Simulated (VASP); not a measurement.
Wanted: the native input for a VASP 6.6.1 run.

- Task: relaxation of cell and atoms
- Functional: LDA
- Potentials or basis: VASP PAW LDA potentials, release 64 (Pt, In_d)
- Cutoff: 600 eV
- k mesh: 10 × 10 × 10
- Occupations: fermi-dirac, width 0.05 eV
- Spin: no spin polarisation
- Target pressure: 30 GPa
- Further INCAR settings: ALGO = Normal; EDIFF = 1e-07; IBRION = 2; EDIFFG = -0.01; NSW = 60; ISIF = 3
- Target pressure: 30 GPa

The structure of InPt lies in POSCAR:

```
InPt
1.0
    1.5824430615      0.9136239275      4.3286344515
   -1.5824430615      0.9136239275      4.3286344515
    0.0000000000     -1.8272478551      4.3286344515
Pt In
1 1
Direct
    0.0000000000      0.0000000000      0.0000000000
    0.5000000000      0.5000000000      0.5000000000
```

The cell comes from a database or a generator and needn't be the stable form of this composition.

These files were run (other wordings do the same):

INCAR

```
SYSTEM = InPt
PREC = Accurate ; ENCUT = 600
EDIFF = 1E-7 ; ISMEAR = -1
SIGMA = 0.05 ; LREAL = .False.
LASPH = .True. ; NELM = 60
ALGO = Normal ; ISIF = 3
LWAVE = .False. ; LCHARG = .False.
IBRION = 2 ; NSW = 60
EDIFFG = -0.01 ; PSTRESS = 300
```

KPOINTS

```
Automatic mesh
0
Gamma
  10 10 10
  0 0 0
```

Potentials or basis: VASP PAW LDA potentials, release 64 (Pt, In_d).

Launch:

```sh
$ cat potpaw_LDA.64/Pt/POTCAR potpaw_LDA.64/In_d/POTCAR > POTCAR
$ mpirun -np 1 vasp_std > vasp.out
```

Results of the run:

- Relaxed volume: 15.24 Å³/atom
- Relaxed cell: a = 4.523 Å, b = 4.523 Å, c = 4.523 Å, α = 37.31°, β = 37.31°, γ = 37.31°
- Space group after relaxing (to 0.05 Å): R-3m (No. 166)
- Energy change on relaxing (the enthalpy is what falls): +129.7 meV/atom
- Ionic steps: 12
- Pressure after relaxing: 30.0 GPa
- Band gap on the k mesh: none (metal or under the smearing width)

Caveat: the cell is relaxed towards a set pressure, so the enthalpy falls and the energy may rise; the volume moved by over 15 % at a fixed basis, so the end points are rough.

Wall time 11 min on 1 thread of AMD EPYC 9R45 96-Core Processor (Zen 5) (shared host), peak memory 0.27 GiB.
